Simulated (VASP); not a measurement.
# K2Pd (P1) in VASP: notebook

The runs below take K2Pd through single point, with PBEsol.

Everything below comes from runs of VASP 6.6.1. Logs are shortened: lines on timing, memory, paths and dates and some standing lists are left out, and cuts for length are marked.

### Step 1. The cell of the first run

The typed cell holds 3 atoms: a = 5.657 Å, b = 5.657 Å, c = 3.333 Å, α = 90.00°, β = 90.00°, γ = 90.00°.

### Step 2. Single point, PBEsol (atoms moved at random)

Input file INCAR:

```
  PREC = Accurate
  ENCUT = 520
  EDIFF = 1E-7
  ISMEAR = 0
  SIGMA = 0.15
  LREAL = F
  LASPH = T
  NELM = 100
  ALGO = Normal
  ISIF = 2
  LWAVE = F
  LCHARG = T
  GGA = PS
  LELF = T
  LVHAR = T
  NBANDS = 21
```

Input file KPOINTS:

```
regular mesh
0
Gamma
  6 6 10
```

Input file POSCAR:

```
K2Pd
1.0
    5.6568017265      0.0000000000      0.0000000000
    0.0000000000      5.6568017265      0.0000000000
    0.0000000000      0.0000000000      3.3334218237
K Pd
2 1
Direct
    0.0032075146      0.4999319944      0.5243393318
    0.4892099502      0.0195031851      0.4819040007
    0.0075825352     -0.0194351795     -0.0062433325
```

Potentials or basis: VASP PAW PBE potentials, release 64 (K_sv, Pd).

Launch:

```sh
> cat potpaw_PBE.64/K_sv/POTCAR potpaw_PBE.64/Pd/POTCAR > POTCAR
> mpirun -np 1 vasp_std > vasp.out
```

OUTCAR:

```text
PREC = Accurate
   ENCUT = 520
   EDIFF = 1E-7
   ISMEAR = 0
   LREAL = F
   LASPH = T
   NELM = 100
   ISIF = 2
   GGA = PS

 ion  position               nearest neighbor table
   1  0.003  0.500  0.524-   3 3.14   3 3.24   3 3.33   3 3.43
   2  0.489  0.020  0.482-   3 3.18   3 3.22   3 3.36   3 3.40
   3  0.008  0.981  0.994-   1 3.14   2 3.18   2 3.22   1 3.24   1 3.33   2 3.36   2 3.40   1 3.43

  LATTYP: Found a simple tetragonal cell.
 ALAT       =     5.6568017265
 C/A-ratio  =     0.5892767654

  Lattice vectors:

 A1 = (   5.6568017265,   0.0000000000,   0.0000000000)
 A2 = (   0.0000000000,   5.6568017265,   0.0000000000)
 A3 = (   0.0000000000,   0.0000000000,   3.3334218237)

Analysis of symmetry for initial positions (statically):
=====================================================================
 Subroutine PRICEL returns:
 Original cell was already a primitive cell.

 Routine SETGRP: Setting up the symmetry group for a
 simple tetragonal supercell.

 Subroutine GETGRP returns: Found  1 space group operations
 (whereof  1 operations were pure point group operations)
 out of a pool of 16 trial point group operations.

The static configuration has the point symmetry C_1 .

Analysis of symmetry for dynamics (positions and initial velocities):
=====================================================================
 Subroutine PRICEL returns:
 Original cell was already a primitive cell.

 Routine SETGRP: Setting up the symmetry group for a
 simple tetragonal supercell.

 Subroutine GETGRP returns: Found  1 space group operations
 (whereof  1 operations were pure point group operations)
 out of a pool of 16 trial point group operations.

The dynamic configuration has the point symmetry C_1 .

 Subroutine INISYM returns: Found  1 space group operations
 (whereof  1 operations are pure point group operations),
 and found     1 'primitive' translations

----------------------------------------------------------------------------------------

                                     Primitive cell

  volume of cell :     106.6675

  direct lattice vectors                    reciprocal lattice vectors
     5.656801727  0.000000000  0.000000000     0.176778337  0.000000000  0.000000000
     0.000000000  5.656801727  0.000000000     0.000000000  0.176778337  0.000000000
     0.000000000  0.000000000  3.333421824     0.000000000  0.000000000  0.299992036

  length of vectors
     5.656801727  5.656801727  3.333421824     0.176778337  0.176778337  0.299992036

  position of ions in fractional coordinates (direct lattice)
     0.003207515  0.499931994  0.524339332
     0.489209950  0.019503185  0.481904001
     0.007582535  0.980564820  0.993756668

  ion indices of the primitive-cell ions
   primitive index   ion index
                 1           1
                 2           2
                 3           3

----------------------------------------------------------------------------------------

 KPOINTS: regular mesh

Automatic generation of k-mesh.
 Grid dimensions read from file:
 generate k-points for:    6    6   10

 Generating k-lattice:

  Cartesian coordinates                     Fractional coordinates (reciprocal lattice)
     0.029463056  0.000000000  0.000000000     0.166666667  0.000000000  0.000000000
     0.000000000  0.029463056  0.000000000     0.000000000  0.166666667  0.000000000
     0.000000000  0.000000000  0.029999204     0.000000000  0.000000000  0.100000000

  Length of vectors
     0.029463056  0.029463056  0.029999204

  Shift w.r.t. Gamma in fractional coordinates (k-lattice)
     0.000000000  0.000000000  0.000000000

 Subroutine IBZKPT returns following result:
 ===========================================

 Found    184 irreducible k-points:

 Following reciprocal coordinates:
            Coordinates               Weight
  0.000000  0.000000  0.000000      1.000000
  0.166667  0.000000  0.000000      2.000000
  0.000000  0.166667  0.000000      2.000000
  0.333333  0.000000  0.000000      2.000000
  0.000000  0.333333  0.000000      2.000000
  0.500000  0.000000  0.000000      1.000000
[... 16 lines left out ...]
  0.000000  0.166667  0.100000      2.000000
 -0.166667  0.000000  0.100000      2.000000
 [... further k-points ...]
   k-points           NKPTS =    184   k-points in BZ     NKDIM =    184   number of bands    NBANDS=     21
   number of dos      NEDOS =    301   number of ions     NIONS =      3
   total plane-waves  NPLWV =  49392
   dimension x,y,z NGX =    42 NGY =   42 NGZ =   28
   dimension x,y,z NGXF=    84 NGYF=   84 NGZF=   56
   ions per type =               2   1
   NGX,Y,Z   is equivalent  to a cutoff of  12.34, 12.34, 13.96 a.u.
   NGXF,Y,Z  is equivalent  to a cutoff of  24.69, 24.69, 27.93 a.u.
 SYSTEM =  unknown system
   PREC   = accura    normal or accurate (medium, high low for compatibility)
   ISTART =      0    job   : 0-new  1-cont  2-samecut
   ICHARG =      2    charge: 1-file 2-atom 10-const
   ISPIN  =      1    spin polarized calculation?
   LNONCOLLINEAR =      F non collinear calculations
   LSORBIT =      F    spin-orbit coupling
   LASPH  =      T    aspherical Exc in radial PAW
   ENCUT  =  520.0 eV  38.22 Ry    6.18 a.u.  10.52 10.52  6.20*2*pi/ulx,y,z
   NELM   =    100;   NELMIN=  2; NELMDL= -5     # of ELM steps
   EDIFF  = 0.1E-06   stopping-criterion for ELM
   LREAL  =      F    real-space projection
   EDIFFG = 0.1E-05   stopping-criterion for IOM
   NSW    =      0    number of steps for IOM
   IBRION =     -1    ionic relax: 0-MD 1-quasi-New 2-CG
   NFREE  =      0    steps in history (QN), initial steepest desc. (CG)
   ISIF   =      2    stress and relaxation
   ISYM   =      2    0-nonsym 1-usesym 2-fastsym
   POTIM  = 0.5000    time-step for ionic-motion
   TEBEG  =    0.0;   TEEND  =   0.0 temperature during run
   PSTRESS=    0.0 pullay stress
   NELECT =      28.0000    total number of electrons
   NUPDOWN=      -1.0000    fix difference up-down
   EMIN   =  10.00;   EMAX   =-10.00  energy-range for DOS
   EFERMI =   0.00;   METHOD = LEGACY
   ISMEAR =     0;   SIGMA  =   0.15  broadening in eV -4-tet -1-fermi 0-gaus
   EFERMI_NEDOS =   21; number of points for ismear=-14 and -15
   IALGO  =     38    algorithm
   IMIX   =      4    mixing-type and parameters
     AMIX     =   0.40;   BMIX     =  1.00
     AMIX_MAG =   1.60;   BMIX_MAG =  1.00
  volume/ion in A,a.u.               =      35.56       239.94
  Fermi-wavevector in a.u.,A,eV,Ry     =   1.048214  1.980838 14.949447  1.098753
  Thomas-Fermi vector in A             =   2.183127
   LORBIT       =      0    0 simple, 1 ext, 2 COOP (PROOUT), +10 PAW based schemes
   GGA     = PS    functional components
   LHFCALC =     F    Hartree Fock is set to
   AEXX    =    0.0000 exact exchange contribution
   IVDW    =     0    specifies the selected vdW correction
   LEPSILON=     F    determine dielectric tensor
   LRPA    =     F    only Hartree local field effects (RPA)
 non-spin polarized calculation
 Gauss-broadening in eV      SIGMA  =   0.15
  energy-cutoff  :      520.00
  volume of cell :      106.67
 maximum number of plane-waves:      2908
   NGX = 21   NGY = 21   NGZ = 13

 number of electron      28.0000004 magnetization

 Free energy of the ion-electron system (eV)
  ---------------------------------------------------
  ext. energy  EPLUGINS =         0.00000000
  ---------------------------------------------------
  free energy    TOTEN  =        -7.52051350 eV

  energy without entropy =       -7.50371774  energy(sigma->0) =       -7.51211562

 E-fermi :   1.6552     XC(G=0):  -7.8367

 val. band max:        1.5975080938   @ k =   0.5000  -0.1667   0.2000
 cond. band min:       1.6687333002   @ k =   0.3333  -0.1667  -0.4000
 fundamental gap:      0.0712252064
 Fermi energy:         1.6552378062

 k-point     1 :       0.0000    0.0000    0.0000
  band No.  band energies     occupation
      1     -29.4901      2.00000
      2     -29.4637      2.00000
      3     -13.1645      2.00000
      4     -13.1569      2.00000
      5     -12.9266      2.00000
      6     -12.9212      2.00000
[... 13 lines left out ...]
     20       5.6906      0.00000
     21       8.6775      0.00000

 k-point     2 :       0.1667    0.0000    0.0000
  band No.  band energies     occupation
      1     -29.4885      2.00000
      2     -29.4652      2.00000
      3     -13.1615      2.00000
      4     -13.1464      2.00000
      5     -12.9429      2.00000
      6     -12.9264      2.00000
[... 13 lines left out ...]
     20       5.6450      0.00000
     21       7.7942      0.00000

 k-point     3 :       0.0000    0.1667    0.0000
  band No.  band energies     occupation
      1     -29.4886      2.00000
      2     -29.4652      2.00000
      3     -13.1605      2.00000
      4     -13.1476      2.00000
      5     -12.9406      2.00000
      6     -12.9288      2.00000
[... 13 lines left out ...]
     20       5.6382      0.00000
     21       7.7893      0.00000

 k-point     4 :       0.3333    0.0000    0.0000
  band No.  band energies     occupation
      1     -29.4844      2.00000
      2     -29.4691      2.00000
      3     -13.1518      2.00000
      4     -13.1239      2.00000
      5     -12.9758      2.00000
      6     -12.9417      2.00000
[... 13 lines left out ...]
     20       5.9645      0.00000
     21       6.8541      0.00000

 k-point     5 :       0.0000    0.3333    0.0000
  band No.  band energies     occupation
      1     -29.4847      2.00000
      2     -29.4687      2.00000
      3     -13.1497      2.00000
      4     -13.1267      2.00000
      5     -12.9717      2.00000
      6     -12.9458      2.00000
[... 13 lines left out ...]
     20       5.9459      0.00000
     21       6.8630      0.00000
[... 382 lines left out ...]
     20       5.8295      0.00000
     21       8.3301      0.00000

 k-point    22 :       0.1667    0.0000    0.1000
  band No.  band energies     occupation
      1     -29.4802      2.00000
      2     -29.4571      2.00000
      3     -13.1511      2.00000
      4     -13.1361      2.00000
      5     -12.9336      2.00000
      6     -12.9174      2.00000
[... 13 lines left out ...]
     20       5.8277      0.00000
     21       7.7075      0.00000

 k-point    23 :       0.0000    0.1667    0.1000
  band No.  band energies     occupation
      1     -29.4803      2.00000
      2     -29.4570      2.00000
      3     -13.1501      2.00000
      4     -13.1372      2.00000
      5     -12.9315      2.00000
      6     -12.9197      2.00000
[... 13 lines left out ...]
     20       5.8085      0.00000
     21       7.6905      0.00000

 k-point    24 :      -0.1667    0.0000    0.1000
  band No.  band energies     occupation
      1     -29.4802      2.00000
      2     -29.4571      2.00000
      3     -13.1511      2.00000
      4     -13.1361      2.00000
      5     -12.9335      2.00000
      6     -12.9174      2.00000
[... 13 lines left out ...]
     20       5.8091      0.00000
     21       7.7045      0.00000

 [... further k-points ...]

------------------------ aborting loop because EDIFF is reached ----------------------------------------

  FORCE on cell =-STRESS in cart. coord.  units (eV):
  Direction    XX          YY          ZZ          XY          YZ          ZX
  --------------------------------------------------------------------------------------
  -------------------------------------------------------------------------------------
  Total        0.0506232      0.0717970      0.1157287      0.0194142      0.0382008      0.0105351
  in kB        0.7603749      1.0784118      1.7382796      0.2916070      0.5737878      0.1582408
  external PRESSURE =       1.1923554 kB  Pullay stress =       0.0000000 kB

 VOLUME and BASIS-vectors are now :
 -----------------------------------------------------------------------------
  energy-cutoff  :      520.00
  volume of cell :      106.67
      direct lattice vectors                 reciprocal lattice vectors
     5.656801727  0.000000000  0.000000000     0.176778337  0.000000000  0.000000000
     0.000000000  5.656801727  0.000000000     0.000000000  0.176778337  0.000000000
     0.000000000  0.000000000  3.333421824     0.000000000  0.000000000  0.299992036

 POSITION                                       TOTAL-FORCE (eV/Angst)
 -----------------------------------------------------------------------------------
      0.01814      2.82802      1.74784        -0.040274     -0.092194     -0.038591
      2.76736      0.11033      1.60639         0.183938     -0.097896      0.008410
      0.04289      5.54686      3.31261        -0.143665      0.190090      0.030181
 -----------------------------------------------------------------------------------
    total drift:                               -0.000302      0.000149     -0.000115

  FREE ENERGIE OF THE ION-ELECTRON SYSTEM (eV)
  ---------------------------------------------------
  free  energy   TOTEN  =        -7.5205134966 eV

  energy  without entropy=       -7.5037177362  energy(sigma->0) =       -7.51211562
```

It took 7.7 min on 1 thread of Intel Xeon 6975P-C (Granite Rapids), shared host; peak memory 0.5 GiB.

What came out:

```
Free energy            : -7.5205 eV
Pressure               : 0.1 GPa
Largest force          : 0.240 eV/Å
Band gap on the k mesh : zero (bands 14 and 15 overlap by 2.12 eV)
```

Forces on the atoms (eV/Å):
```
K   -0.040 -0.092 -0.039
K    0.184 -0.098  0.008
Pd  -0.144  0.190  0.030
```

Caveat: the cell differs from its parent crystal (atoms moved at random); the PAW data sets were made with another functional, which shifts forces and pressure a little.

### Step 3. Single point, PBEsol

Input file INCAR:

```
SYSTEM = K2Pd
ALGO = Normal
EDIFF = 1E-6
ENCUT = 520
GGA = PS
ISIF = 2
ISMEAR = 0
LASPH = .True.
LCHARG = .True.
LELF = .True.
LREAL = .False.
LVHAR = .True.
LWAVE = .False.
NBANDS = 21
NELM = 100
PREC = Accurate
SIGMA = 0.15
```

Input file KPOINTS:

```
k-points
0
Gamma
  6 6 10
  0 0 0
```

POSCAR is that of step 2.

Potentials or basis: VASP PAW PBE potentials, release 64 (K_sv, Pd).

Launch:

```sh
> cat potpaw_PBE.64/K_sv/POTCAR potpaw_PBE.64/Pd/POTCAR > POTCAR
> mpirun -np 1 vasp_std > vasp.out
```

It took 6.5 min on 1 thread of Intel Xeon 6975P-C (Granite Rapids), shared host; peak memory 0.5 GiB.

The run converged. Its results:

| Item | Value |
| --- | --- |
| Free energy | -7.5205 eV |
| Pressure | 0.1 GPa |
| Largest force | 0.240 eV/Å |
| Band gap on the k mesh | zero (bands 14 and 15 overlap by 2.12 eV) |

Forces on the atoms (eV/Å):
```
K   -0.040 -0.093 -0.039
K    0.184 -0.098  0.008
Pd  -0.144  0.190  0.030
```

Stress tensor (GPa, compression positive):
```
0.11 0.03 0.02
0.03 0.14 0.06
0.02 0.06 0.20
```

Levels at points of the mesh, in eV from the Fermi level:
```
           k point  band 12  band 13  band 14  band 15  band 16  band 17
(0.00, 0.00, 0.00)    -1.82    -1.23    -1.22     0.66     2.26     2.27
(0.50, 0.00, 0.00)    -1.49    -1.23    -1.17    -0.90     2.26     2.64
(0.00, 0.50, 0.00)    -1.49    -1.23    -1.18    -0.90     2.22     2.60
(0.50, 0.50, 0.00)    -1.18    -1.17    -1.12    -0.08    -0.07     0.90
(0.00, 0.00, 0.50)    -1.55    -1.38     0.58     1.26     1.99     2.00
(0.50, 0.00, 0.50)    -1.60    -1.42     1.22     1.49     1.50     2.63
(0.00, 0.50, 0.50)    -1.61    -1.41     1.21     1.50     1.52     2.65
(0.50, 0.50, 0.50)    -1.71    -1.60     1.00     1.84     2.40     3.43
```

Caveat: the PAW data sets were made with another functional, which shifts forces and pressure a little.
